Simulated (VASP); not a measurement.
# YTl (Pm-3m) in VASP: further runs, part 2 of 2

VASP 6.6.1. Earlier steps stand in the parts before.

### 3 Vibrations by perturbation theory, PBEsol

This run uses another cell than the first one, of 26.05 Å³/atom.

Input file INCAR:

```
PREC     = Accurate       # precision mode
ENCUT    = 520            # plane-wave cutoff, eV
EDIFF    = 1E-8           # SCF threshold, eV
ISMEAR   = -1             # smearing method
SIGMA    = 0.05           # smearing width, eV
LREAL    = False          # projectors in reciprocal space
LASPH    = True           # aspherical terms in the spheres
NELM     = 60             # most SCF steps
ALGO     = Normal         # electronic algorithm
ISIF     = 2              # what is computed and relaxed
LWAVE    = False          # write WAVECAR
LCHARG   = False          # write CHGCAR
GGA      = PS             # functional
NBANDS   = 19             # bands
IBRION   = 8              # ionic algorithm
NSW      = 1              # ionic steps
```

Input file KPOINTS:

```
regular mesh
0
Gamma
  8 8 8
```

Input file POSCAR:

```
YTl
1.0
    3.7347624677      0.0000000000      0.0000000000
    0.0000000000      3.7347624677      0.0000000000
    0.0000000000      0.0000000000      3.7347624677
Y Tl
1 1
Direct
    0.5000000000      0.5000000000      0.5000000000
    0.0000000000      0.0000000000      0.0000000000
```

Potentials or basis: VASP PAW PBE potentials, release 64 (Y_sv, Tl_d).

The run is started by

```sh
$ cat potpaw_PBE.64/Y_sv/POTCAR potpaw_PBE.64/Tl_d/POTCAR > POTCAR
$ mpirun -np 1 vasp_std > vasp.out
```

OUTCAR:

```text
PREC = Accurate
   ENCUT = 520
   EDIFF = 1E-8
   ISMEAR = -1
   LREAL = False
   LASPH = True
   NELM = 60
   ISIF = 2
   GGA = PS
   IBRION = 8
   NSW = 1

 ion  position               nearest neighbor table
   1  0.500  0.500  0.500-   2 3.23   2 3.23   2 3.23   2 3.23   2 3.23   2 3.23   2 3.23   2 3.23

   2  0.000  0.000  0.000-   1 3.23   1 3.23   1 3.23   1 3.23   1 3.23   1 3.23   1 3.23   1 3.23

  LATTYP: Found a simple cubic cell.
 ALAT       =     3.7347624677

  Lattice vectors:

 A1 = (   3.7347624677,   0.0000000000,   0.0000000000)
 A2 = (   0.0000000000,   3.7347624677,   0.0000000000)
 A3 = (   0.0000000000,   0.0000000000,   3.7347624677)

Analysis of symmetry for initial positions (statically):
=====================================================================
 Subroutine PRICEL returns:
 Original cell was already a primitive cell.

 Routine SETGRP: Setting up the symmetry group for a
 simple cubic supercell.

 Subroutine GETGRP returns: Found 48 space group operations
 (whereof 48 operations were pure point group operations)
 out of a pool of 48 trial point group operations.

The static configuration has the point symmetry O_h .

Analysis of symmetry for dynamics (positions and initial velocities):
=====================================================================
 Subroutine PRICEL returns:
 Original cell was already a primitive cell.

 Routine SETGRP: Setting up the symmetry group for a
 simple cubic supercell.

 Subroutine GETGRP returns: Found 48 space group operations
[... 714 lines left out ...]
    total drift:                               -0.000000      0.000000      0.000000

  FREE ENERGIE OF THE ION-ELECTRON SYSTEM (eV)
  ---------------------------------------------------
  free  energy   TOTEN  =       -10.3912044544 eV

  energy  without entropy=      -10.3806925497  energy(sigma->0) =      -10.38594850

[... ionic steps 2 to 3 ...]

--------------------------------------- Ionic step        4  -------------------------------------------

------------------------ aborting loop because EDIFF is reached ----------------------------------------

[... ionic steps 5 to 6 ...]

--------------------------------------- Ionic step        7  -------------------------------------------

 Free energy of the ion-electron system (eV)
  ---------------------------------------------------
  ---------------------------------------------------
  free energy    TOTEN  =        -0.33565929 eV

  energy without entropy =       -0.33565929

------------------------ aborting loop because EDIFF is reached ----------------------------------------

 INTERNAL STRAIN TENSOR  FOR ION    2  DIRECTION 1   (eV/Angst):
 -----------------------------------------------------------------------------
     0.04451  0.00000 -0.00000
     0.00000 -0.01630 -0.00000
    -0.00000 -0.00000 -0.01630

 INTERNAL STRAIN TENSOR FOR ION    2 for displacements in x,y,z  (eV/Angst):
          X           Y           Z          XY          YZ          ZX
  --------------------------------------------------------------------------------
  x     0.00000     0.00000     0.00000     0.00000     0.00000     0.00000
  y     0.00000     0.00000     0.00000     0.00000     0.00000     0.00000
  z     0.00000     0.00000     0.00000     0.00000     0.00000     0.00000

 SECOND DERIVATIVES (NOT SYMMETRIZED)
 ------------------------------------
               1X          1Y          1Z          2X          2Y          2Z
  1X    -2.322357   -0.000000    0.000000    2.322357    0.000000   -0.000000
  1Y    -0.000000   -2.322357   -0.000000    0.000000    2.322357    0.000000
  1Z    -0.000000   -0.000000   -2.322357    0.000000    0.000000    2.322357
  2X     2.347954   -0.000000    0.000000   -2.347954    0.000000    0.000000
  2Y    -0.000000    2.347954   -0.000000    0.000000   -2.347954    0.000000
  2Z    -0.000000   -0.000000    2.347954    0.000000    0.000000   -2.347954

 Eigenvectors and eigenvalues of the dynamical matrix
 ----------------------------------------------------

   1 f  =    3.031809 THz    19.049420 2PiTHz  101.130275 cm-1    12.538550 meV
             X         Y         Z           dx          dy          dz
      1.867381  1.867381  1.867381    -0.833390   -0.000000   -0.000000
      0.000000  0.000000  0.000000     0.552685    0.000000    0.000000
[... 21 lines left out ...]
   6 f/i=    0.007654 THz     0.048090 2PiTHz    0.255302 cm-1     0.031653 meV
             X         Y         Z           dx          dy          dz
      1.867381  1.867381  1.867381     0.000000    0.000000   -0.552685
      0.000000  0.000000  0.000000    -0.000000    0.000000   -0.833390

--------------------------------------------------------------------------------------------------------

 ELASTIC MODULI CONTR FROM IONIC RELAXATION (kBar)
 Direction    XX          YY          ZZ          XY          YZ          ZX
 --------------------------------------------------------------------------------
 XX           0.0000      0.0000      0.0000      0.0000      0.0000      0.0000
 YY           0.0000      0.0000      0.0000      0.0000      0.0000      0.0000
 ZZ           0.0000      0.0000      0.0000      0.0000      0.0000      0.0000
 XY           0.0000      0.0000      0.0000      0.0000      0.0000      0.0000
 YZ           0.0000      0.0000      0.0000      0.0000      0.0000      0.0000
 ZX           0.0000      0.0000      0.0000      0.0000      0.0000      0.0000
 --------------------------------------------------------------------------------
```

stdout:

```text
POSCAR found type information on POSCAR Y Tl
 POSCAR found :  2 types and       2 ions
 scaLAPACK will be used
 -----------------------------------------------------------------------------
|                                                                             |
|                                                                             |
|     You enforced a specific xc type in the INCAR file but a different       |
|     I HOPE YOU KNOW WHAT YOU ARE DOING!                                     |
|                                                                             |
 -----------------------------------------------------------------------------

 LDA part: xc-table for (Slater+PW92), standard interpolation
 POSCAR, INCAR and KPOINTS ok, starting setup
 FFT: planning ... GRIDC
 FFT: planning ... GRID_SOFT
 FFT: planning ... GRID
 WAVECAR not read
 entering main loop
 Linear response reoptimize wavefunctions to high precision
 Linear response DOF=           2
 Linear response progress:
 first order change of Fermi-energy   0.11092E-02
 force on displaced ion       1 direction 1 :  -2.322   0.000   0.000
 Linear response progress:
 first order change of Fermi-energy  -0.51197E-03
 force on displaced ion       2 direction 1 :  -2.348   0.000   0.000
 Linear response finished
```

Wall time 6.5 min (1 thread of Intel Xeon 8259CL, shared host); peak memory 0.33 GiB.

Results:

```yaml
Highest_phonon_frequency_at_Γ: 101 cm⁻¹
```

Phonon frequencies in cm⁻¹ (negative: imaginary):
```
              q point        frequencies
(0.000, 0.000, 0.000)  0 0 0 101 101 101
```

Caveat: the PAW data sets were made with another functional, which shifts forces and pressure a little; spin-orbit coupling is left out, which moves the levels of the heavy elements.

### 4 Vibrations by perturbation theory, PBEsol (26.57 Å³/atom)

This run uses another cell than the first one, of 26.57 Å³/atom.

Input file INCAR:

```
SYSTEM = YTl
  PREC = Accurate
  ENCUT = 520
  EDIFF = 1E-8
  ISMEAR = -1
  SIGMA = 0.05
  LREAL = .False.
  LASPH = .True.
  NELM = 80
  ALGO = Normal
  ISIF = 2
  LWAVE = .False.
  LCHARG = .False.
  GGA = PS
  IBRION = 8
  NSW = 1
```

Input file KPOINTS:

```
regular mesh
0
Gamma
  8 8 8
  0 0 0
```

Input file POSCAR:

```
YTl
1.0
    3.7594967148      0.0000000000      0.0000000000
    0.0000000000      3.7594967148      0.0000000000
    0.0000000000      0.0000000000      3.7594967148
Y Tl
1 1
Direct
    0.5000000000      0.5000000000      0.5000000000
    0.0000000000      0.0000000000      0.0000000000
```

Potentials or basis: VASP PAW PBE potentials, release 64 (Y_sv, Tl_d).

The run is started by

```sh
$ cat potpaw_PBE.64/Y_sv/POTCAR potpaw_PBE.64/Tl_d/POTCAR > POTCAR
$ mpirun -np 1 vasp_std > vasp.out
```

OUTCAR:

```text
SYSTEM = YTl
   PREC = Accurate
   ENCUT = 520
   EDIFF = 1E-8
   ISMEAR = -1
   LREAL = .False.
   LASPH = .True.
   NELM = 80
   ISIF = 2
   GGA = PS
   IBRION = 8
   NSW = 1

 ion  position               nearest neighbor table
   1  0.500  0.500  0.500-   2 3.26   2 3.26   2 3.26   2 3.26   2 3.26   2 3.26   2 3.26   2 3.26

   2  0.000  0.000  0.000-   1 3.26   1 3.26   1 3.26   1 3.26   1 3.26   1 3.26   1 3.26   1 3.26

  LATTYP: Found a simple cubic cell.
 ALAT       =     3.7594967148

  Lattice vectors:

 A1 = (   3.7594967148,   0.0000000000,   0.0000000000)
 A2 = (   0.0000000000,   3.7594967148,   0.0000000000)
 A3 = (   0.0000000000,   0.0000000000,   3.7594967148)

Analysis of symmetry for initial positions (statically):
=====================================================================
 Subroutine PRICEL returns:
 Original cell was already a primitive cell.

 Routine SETGRP: Setting up the symmetry group for a
 simple cubic supercell.

[... 685 lines left out ...]
 -----------------------------------------------------------------------------
     0.04518  0.00000  0.00000
     0.00000 -0.01679 -0.00000
    -0.00000 -0.00000 -0.01679

 INTERNAL STRAIN TENSOR FOR ION    2 for displacements in x,y,z  (eV/Angst):
          X           Y           Z          XY          YZ          ZX
  --------------------------------------------------------------------------------
  x     0.00000     0.00000     0.00000     0.00000     0.00000     0.00000
  y     0.00000     0.00000     0.00000     0.00000     0.00000     0.00000
  z     0.00000     0.00000     0.00000     0.00000     0.00000     0.00000

 SECOND DERIVATIVES (NOT SYMMETRIZED)
 ------------------------------------
               1X          1Y          1Z          2X          2Y          2Z
  1X    -2.109054   -0.000000   -0.000000    2.109054    0.000000    0.000000
  1Y    -0.000000   -2.109054   -0.000000    0.000000    2.109054    0.000000
  1Z    -0.000000   -0.000000   -2.109054    0.000000    0.000000    2.109054
  2X     2.121320   -0.000000    0.000000   -2.121320    0.000000   -0.000000
  2Y     0.000000    2.121320    0.000000   -0.000000   -2.121320   -0.000000
  2Z    -0.000000    0.000000    2.121320    0.000000   -0.000000   -2.121320

 Eigenvectors and eigenvalues of the dynamical matrix
 ----------------------------------------------------

   1 f  =    2.886944 THz    18.139207 2PiTHz   96.298100 cm-1    11.939437 meV
             X         Y         Z           dx          dy          dz
      1.879748  1.879748  1.879748     0.000000   -0.000000   -0.834048
      0.000000  0.000000  0.000000    -0.000000    0.000000    0.551693
[... 21 lines left out ...]
   6 f/i=    0.003852 THz     0.024200 2PiTHz    0.128476 cm-1     0.015929 meV
             X         Y         Z           dx          dy          dz
      1.879748  1.879748  1.879748     0.000000   -0.000000   -0.551693
      0.000000  0.000000  0.000000    -0.000000    0.000000   -0.834048

--------------------------------------------------------------------------------------------------------

 ELASTIC MODULI CONTR FROM IONIC RELAXATION (kBar)
 Direction    XX          YY          ZZ          XY          YZ          ZX
 --------------------------------------------------------------------------------
 XX           0.0000      0.0000      0.0000      0.0000      0.0000      0.0000
 YY           0.0000      0.0000      0.0000      0.0000      0.0000      0.0000
 ZZ           0.0000      0.0000      0.0000      0.0000      0.0000      0.0000
 XY           0.0000      0.0000      0.0000      0.0000      0.0000      0.0000
 YZ           0.0000      0.0000      0.0000      0.0000      0.0000      0.0000
 ZX           0.0000      0.0000      0.0000      0.0000      0.0000      0.0000
 --------------------------------------------------------------------------------
```

It took 4.8 min on 1 thread of Intel Xeon 8259CL, shared host; peak memory 0.32 GiB.

Results:

| Item | Value |
| --- | --- |
| Highest phonon frequency at Γ | 96 cm⁻¹ |

Phonon frequencies in cm⁻¹ (negative: imaginary):
| q point | frequencies |
| --- | --- |
| (0.000, 0.000, 0.000) | 0 0 0 96 96 96 |

Caveat: the cell stands under pressure or tension, which shifts response properties; the PAW data sets were made with another functional, which shifts forces and pressure a little; spin-orbit coupling is left out, which moves the levels of the heavy elements.
